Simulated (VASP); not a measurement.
# BaAlSi (P-6m2) in VASP: notebook

BaAlSi is run at these levels: PBEsol; tasks: single point.

All numbers are computed with VASP 6.6.1; they aren't measurements. Logs are shortened: lines on timing, memory, paths and dates and some standing lists are left out, and cuts for length are marked.

## Step 1: The cell of the first run

Symmetry: P-6m2, No. 187, hexagonal system. The conventional cell has a = 4.220 Å, b = 4.220 Å, c = 5.119 Å, α = 90.00°, β = 90.00°, γ = 120.00°. Within 4.6 Å of Ba (site symmetry -6m2) lie 6 Si at 3.53 Å and 6 Al at 3.53 Å and 6 Ba at 4.22 Å. Within 3.2 Å of Al (site symmetry -6m2) lie 3 Si at 2.44 Å. Si (site symmetry -6m2) has 3 Al at 2.44 Å within 3.2 Å.

## Step 2: Single point, PBEsol

Contents of INCAR:

```
ALGO     = Normal         # electronic algorithm
EDIFF    = 1E-7           # SCF threshold, eV
ENCUT    = 520            # plane-wave cutoff, eV
GGA      = PS             # functional
ISIF     = 2              # what is computed and relaxed
ISMEAR   = 1              # smearing method
LASPH    = True           # aspherical terms in the spheres
LCHARG   = True           # write CHGCAR
LELF     = True           # ELF
LREAL    = False          # projectors in reciprocal space
LVHAR    = True         
LWAVE    = False          # write WAVECAR
NBANDS   = 16             # bands
NELM     = 80             # most SCF steps
PREC     = Accurate       # precision mode
SIGMA    = 0.1            # smearing width, eV
```

Contents of KPOINTS:

```
k-points
0
Gamma
  6 6 5
```

Contents of POSCAR:

```
BaAlSi
1.0
    4.2196788361      0.0000000000      0.0000000000
   -2.1098394181      3.6543498969      0.0000000000
    0.0000000000      0.0000000000      5.1191749642
Ba Al Si
1 1 1
Direct
    0.0000000000      0.0000000000      0.0000000000
    0.6666666667      0.3333333333      0.5000000000
    0.3333333333      0.6666666667      0.5000000000
```

Potentials or basis: VASP PAW PBE potentials, release 64 (Ba_sv, Al, Si).

Run with:

```
$ cat potpaw_PBE.64/Ba_sv/POTCAR potpaw_PBE.64/Al/POTCAR potpaw_PBE.64/Si/POTCAR > POTCAR
$ mpirun -np 1 vasp_std > vasp.out
```

OUTCAR:

```text
EDIFF = 1E-7
   ENCUT = 520
   GGA = PS
   ISIF = 2
   ISMEAR = 1
   LASPH = True
   LREAL = False
   NELM = 80
   PREC = Accurate

 ion  position               nearest neighbor table
   1  0.000  0.000  0.000-   2 3.53   3 3.53   2 3.53   3 3.53   2 3.53   2 3.53   3 3.53   3 3.53
                             2 3.53   2 3.53   3 3.53   3 3.53
   2  0.667  0.333  0.500-   3 2.44   3 2.44   3 2.44   1 3.53   1 3.53   1 3.53   1 3.53   1 3.53
                             1 3.53
   3  0.333  0.667  0.500-   2 2.44   2 2.44   2 2.44   1 3.53   1 3.53   1 3.53   1 3.53   1 3.53
                             1 3.53

  LATTYP: Found a hexagonal cell.
 ALAT       =     4.2196788361
 C/A-ratio  =     1.2131669644

  Lattice vectors:

 A1 = (   4.2196788361,   0.0000000000,   0.0000000000)
 A2 = (  -2.1098394181,   3.6543498969,   0.0000000000)
 A3 = (   0.0000000000,   0.0000000000,   5.1191749642)

Analysis of symmetry for initial positions (statically):
=====================================================================
 Subroutine PRICEL returns:
 Original cell was already a primitive cell.

 Routine SETGRP: Setting up the symmetry group for a
 hexagonal supercell.

 Subroutine GETGRP returns: Found 12 space group operations
 (whereof 12 operations were pure point group operations)
 out of a pool of 24 trial point group operations.

The static configuration has the point symmetry D_3h.

Analysis of symmetry for dynamics (positions and initial velocities):
=====================================================================
 Subroutine PRICEL returns:
 Original cell was already a primitive cell.

 Routine SETGRP: Setting up the symmetry group for a
 hexagonal supercell.

 Subroutine GETGRP returns: Found 12 space group operations
 (whereof 12 operations were pure point group operations)
 out of a pool of 24 trial point group operations.

The dynamic configuration has the point symmetry D_3h.

 Subroutine INISYM returns: Found 12 space group operations
 (whereof 12 operations are pure point group operations),
 and found     1 'primitive' translations

----------------------------------------------------------------------------------------

                                     Primitive cell
[... 86 lines left out ...]
   LASPH  =      T    aspherical Exc in radial PAW
   ENCUT  =  520.0 eV  38.22 Ry    6.18 a.u.   7.85  7.85  9.52*2*pi/ulx,y,z
   NELM   =     80;   NELMIN=  2; NELMDL= -5     # of ELM steps
   EDIFF  = 0.1E-06   stopping-criterion for ELM
   LREAL  =      F    real-space projection
   EDIFFG = 0.1E-05   stopping-criterion for IOM
   NSW    =      0    number of steps for IOM
   IBRION =     -1    ionic relax: 0-MD 1-quasi-New 2-CG
   NFREE  =      0    steps in history (QN), initial steepest desc. (CG)
   ISIF   =      2    stress and relaxation
   ISYM   =      2    0-nonsym 1-usesym 2-fastsym
   POTIM  = 0.5000    time-step for ionic-motion
   TEBEG  =    0.0;   TEEND  =   0.0 temperature during run
   PSTRESS=    0.0 pullay stress
   NELECT =      17.0000    total number of electrons
   NUPDOWN=      -1.0000    fix difference up-down
   EMIN   =  10.00;   EMAX   =-10.00  energy-range for DOS
   EFERMI =   0.00;   METHOD = LEGACY
   ISMEAR =     1;   SIGMA  =   0.10  broadening in eV -4-tet -1-fermi 0-gaus
   EFERMI_NEDOS =   21; number of points for ismear=-14 and -15
   IALGO  =     38    algorithm
   IMIX   =      4    mixing-type and parameters
     AMIX     =   0.40;   BMIX     =  1.00
     AMIX_MAG =   1.60;   BMIX_MAG =  1.00
  volume/ion in A,a.u.               =      26.31       177.57
  Fermi-wavevector in a.u.,A,eV,Ry     =   0.981284  1.854358 13.101294  0.962918
  Thomas-Fermi vector in A             =   2.112279
   LORBIT       =      0    0 simple, 1 ext, 2 COOP (PROOUT), +10 PAW based schemes
   GGA     = PS    functional components
   LHFCALC =     F    Hartree Fock is set to
   AEXX    =    0.0000 exact exchange contribution
   IVDW    =     0    specifies the selected vdW correction
   LEPSILON=     F    determine dielectric tensor
   LRPA    =     F    only Hartree local field effects (RPA)
 non-spin polarized calculation
 Methfessel and Paxton  Order N= 1 SIGMA  =   0.10
  energy-cutoff  :      520.00
  volume of cell :       78.94
 maximum number of plane-waves:      2149
 NGX is ok and might be reduce to    32
   NGX = 15   NGY = 15   NGZ = 19

 number of electron      17.0000000 magnetization

 Free energy of the ion-electron system (eV)
  ---------------------------------------------------
  ext. energy  EPLUGINS =         0.00000000
  ---------------------------------------------------
  free energy    TOTEN  =       -13.16004943 eV

  energy without entropy =      -13.15626811  energy(sigma->0) =      -13.15878899

 E-fermi :   4.3467     XC(G=0):  -9.3836

 val. band max:        4.3254006775   @ k =   0.3333   0.1667   0.2000
 cond. band min:       4.3543858861   @ k =   0.3333   0.0000   0.4000
 fundamental gap:      0.0289852086
 Fermi energy:         4.3467371469

 k-point     1 :       0.0000    0.0000    0.0000
  band No.  band energies     occupation
      1     -23.1726      2.00000
      2      -8.5534      2.00000
      3      -8.1344      2.00000
      4      -8.1344      2.00000
      5      -4.9291      2.00000
      6       3.0947      2.00000
[... 376 lines left out ...]
      3      -8.6153      2.00000
      4      -8.4953      2.00000
      5      -3.0088      2.00000
      6      -1.2034      2.00000
[... 8 lines left out ...]
     15       9.4136      0.00000
     16      10.3613      0.00000

------------------------ aborting loop because EDIFF is reached ----------------------------------------

  FORCE on cell =-STRESS in cart. coord.  units (eV):
  Direction    XX          YY          ZZ          XY          YZ          ZX
  --------------------------------------------------------------------------------------
  -------------------------------------------------------------------------------------
  Total        1.3482042      1.3482048     -0.0398714     -0.0000000      0.0000000      0.0000000
  in kB       27.3638220     27.3638344     -0.8092488     -0.0000000      0.0000000      0.0000000
  external PRESSURE =      17.9728025 kB  Pullay stress =       0.0000000 kB

 VOLUME and BASIS-vectors are now :
 -----------------------------------------------------------------------------
  energy-cutoff  :      520.00
  volume of cell :       78.94
      direct lattice vectors                 reciprocal lattice vectors
     4.219678836  0.000000000  0.000000000     0.236984860  0.136823242  0.000000000
    -2.109839418  3.654349897  0.000000000     0.000000000  0.273646484  0.000000000
     0.000000000  0.000000000  5.119174964     0.000000000  0.000000000  0.195343978

 POSITION                                       TOTAL-FORCE (eV/Angst)
 -----------------------------------------------------------------------------------
      0.00000      0.00000      0.00000        -0.000000     -0.000000      0.000000
      2.10984      1.21812      2.55959         0.000000      0.000000      0.000000
     -0.00000      2.43623      2.55959        -0.000000     -0.000000      0.000000
 -----------------------------------------------------------------------------------
    total drift:                                0.000000      0.000001     -0.000000

  FREE ENERGIE OF THE ION-ELECTRON SYSTEM (eV)
  ---------------------------------------------------
  free  energy   TOTEN  =       -13.1600494279 eV

  energy  without entropy=      -13.1562681066  energy(sigma->0) =      -13.15878899
```

OSZICAR:

```text
N       E                     dE             d eps       ncg     rms          rms(c)
DAV:   1     0.597420807515E+02    0.59742E+02   -0.64302E+03   672   0.859E+02
DAV:   2    -0.989192971326E+01   -0.69634E+02   -0.64713E+02   944   0.150E+02
DAV:   3    -0.133035176310E+02   -0.34116E+01   -0.33854E+01   936   0.315E+01
DAV:   4    -0.133653493426E+02   -0.61832E-01   -0.61824E-01   888   0.439E+00
DAV:   5    -0.133679181154E+02   -0.25688E-02   -0.25687E-02  1008   0.684E-01    0.508E+00
DAV:   6    -0.131985127394E+02    0.16941E+00   -0.16630E-01   880   0.192E+00    0.311E+00
DAV:   7    -0.131627920516E+02    0.35721E-01   -0.11280E-01   936   0.163E+00    0.668E-01
DAV:   8    -0.131601275910E+02    0.26645E-02   -0.19148E-02   808   0.667E-01    0.162E-01
DAV:   9    -0.131600779618E+02    0.49629E-04   -0.94550E-04   800   0.174E-01    0.776E-02
DAV:  10    -0.131600502822E+02    0.27680E-04   -0.10694E-04   936   0.552E-02    0.367E-02
DAV:  11    -0.131600526877E+02   -0.24055E-05   -0.54769E-05   856   0.321E-02    0.138E-02
DAV:  12    -0.131600498306E+02    0.28571E-05   -0.73498E-06   824   0.132E-02    0.940E-03
DAV:  13    -0.131600494299E+02    0.40073E-06   -0.13402E-06   928   0.474E-03    0.114E-03
DAV:  14    -0.131600494279E+02    0.19744E-08   -0.14530E-07   688   0.170E-03
   1 F= -.13160049E+02 E0= -.13158789E+02  d E =-.378132E-02
```

Wall time 14 s (1 thread of AMD EPYC 9R45 (Zen 5), shared host); peak memory 0.17 GiB.

Results:

```
Free energy : -13.1600 eV
Pressure    : 1.8 GPa
```

Caveat: the PAW data sets were made with another functional, which shifts forces and pressure a little; spin-orbit coupling is left out, which moves the levels of the heavy elements.

## Step 3: Single point, PBEsol

This run uses another cell than the first one, of 27.15 Å³/atom, 1.032 times its volume.

Contents of INCAR:

```
SYSTEM = BaAlSi
  PREC = Accurate
  ENCUT = 520
  EDIFF = 1E-6
  ISMEAR = 1
  SIGMA = 0.1
  LREAL = .False.
  LASPH = .True.
  NELM = 60
  ALGO = Normal
  ISIF = 2
  LWAVE = .False.
  LCHARG = .False.
  GGA = PS
  NBANDS = 16
```

Contents of KPOINTS:

```
Automatic mesh
0
Gamma
  6 6 5
  0 0 0
```

Contents of POSCAR:

```
BaAlSi
1.0
    4.2640997724      0.0000000000      0.0000000000
   -2.1320498862      3.6928195649      0.0000000000
    0.0000000000      0.0000000000      5.1730649766
Ba Al Si
1 1 1
Direct
    0.0000000000      0.0000000000      0.0000000000
    0.6666666667      0.3333333333      0.5000000000
    0.3333333333      0.6666666667      0.5000000000
```

Potentials or basis: VASP PAW PBE potentials, release 64 (Ba_sv, Al, Si).

Run with:

```
$ cat potpaw_PBE.64/Ba_sv/POTCAR potpaw_PBE.64/Al/POTCAR potpaw_PBE.64/Si/POTCAR > POTCAR
$ mpirun -np 1 vasp_std > vasp.out
```

It took 13 s on 1 thread of AMD EPYC 9R45 (Zen 5), shared host; peak memory 0.17 GiB.

Results (log left out):

```
Free energy : -13.1738 eV
Pressure    : 0.0 GPa
```

Stress tensor (GPa, compression positive):
```
 0.69  0.00  0.00
 0.00  0.69  0.00
 0.00  0.00 -1.40
```

Levels at points of the mesh, in eV from the Fermi level:
| k point | band 7 | band 8 | band 9 | band 10 | band 11 | band 12 |
| --- | --- | --- | --- | --- | --- | --- |
| (0.00, 0.00, 0.00) | -0.96 | -0.96 | -0.37 | 1.11 | 2.84 | 2.84 |
| (0.50, 0.00, 0.00) | -1.71 | -1.66 | -0.45 | 1.46 | 2.44 | 2.78 |

Caveat: the PAW data sets were made with another functional, which shifts forces and pressure a little; spin-orbit coupling is left out, which moves the levels of the heavy elements.

## Step 4: Single point, PBEsol

This run uses another cell than the first one, of 27.99 Å³/atom, 1.064 times its volume.

Contents of INCAR:

```
ALGO = Normal
EDIFF = 1E-7
ENCUT = 520
GGA = PS
ISIF = 2
ISMEAR = 1
LASPH = T
LCHARG = F
LREAL = F
LWAVE = F
NBANDS = 16
NELM = 80
PREC = Accurate
SIGMA = 0.1
```

Contents of KPOINTS:

```
k-points
0
Gamma
  6 6 5
```

Contents of POSCAR:

```
BaAlSi
1.0
    4.3076140000      0.0000000000      0.0000000000
   -2.1538070000      3.7305040000      0.0000000000
    0.0000000000      0.0000000000      5.2258550000
Ba Al Si
1 1 1
Direct
    0.0000000000      0.0000000000      0.0000000000
    0.6666666667      0.3333333333      0.5000000000
    0.3333333333      0.6666666667      0.5000000000
```

Run with:

```
$ cat potpaw_PBE.64/Ba_sv/POTCAR potpaw_PBE.64/Al/POTCAR potpaw_PBE.64/Si/POTCAR > POTCAR
$ mpirun -np 1 vasp_std > vasp.out
```

Wall time 15 s (1 thread of AMD EPYC 9R45 (Zen 5), shared host); peak memory 0.18 GiB.

The run converged. Its results:

| Item | Value |
| --- | --- |
| Free energy | -13.1613 eV |
| Pressure | -1.5 GPa |

Stress tensor (GPa, compression positive):
```
-1.07  0.00  0.00
 0.00 -1.07  0.00
 0.00  0.00 -2.50
```

Levels at points of the mesh, in eV from the Fermi level:
```csv
k point,band 7,band 8,band 9,band 10,band 11,band 12
"(0.00, 0.00, 0.00)",-0.97,-0.97,-0.38,0.93,2.78,2.78
"(0.50, 0.00, 0.00)",-1.67,-1.67,-0.43,1.40,2.32,2.74
```

Caveat: the PAW data sets were made with another functional, which shifts forces and pressure a little; spin-orbit coupling is left out, which moves the levels of the heavy elements.

## Step 5: Overview

```csv
cell,gap on the mesh (eV),pressure (GPa)
"a = 4.220, b = 4.220, c = 5.119 Å, angles 90.0, 90.0, 120.0°, 3 atoms",none,1.8
"a = 4.264, b = 4.264, c = 5.173 Å, angles 90.0, 90.0, 120.0°, 3 atoms",none,0.0
"a = 4.308, b = 4.308, c = 5.226 Å, angles 90.0, 90.0, 120.0°, 3 atoms",none,-1.5
```

Alike in all rows: task single point; level PBEsol; potentials or basis VASP PAW PBE potentials, release 64 (Ba_sv, Al, Si); no spin polarisation; k mesh 6 × 6 × 5; cutoff (eV) 520; smearing methfessel-paxton 0.1 eV.

Caveats: the PAW data sets were made with another functional, which shifts forces and pressure a little; spin-orbit coupling is left out, which moves the levels of the heavy elements.

Total energies depend on the potentials used, so only differences within one code and one set of settings carry meaning.
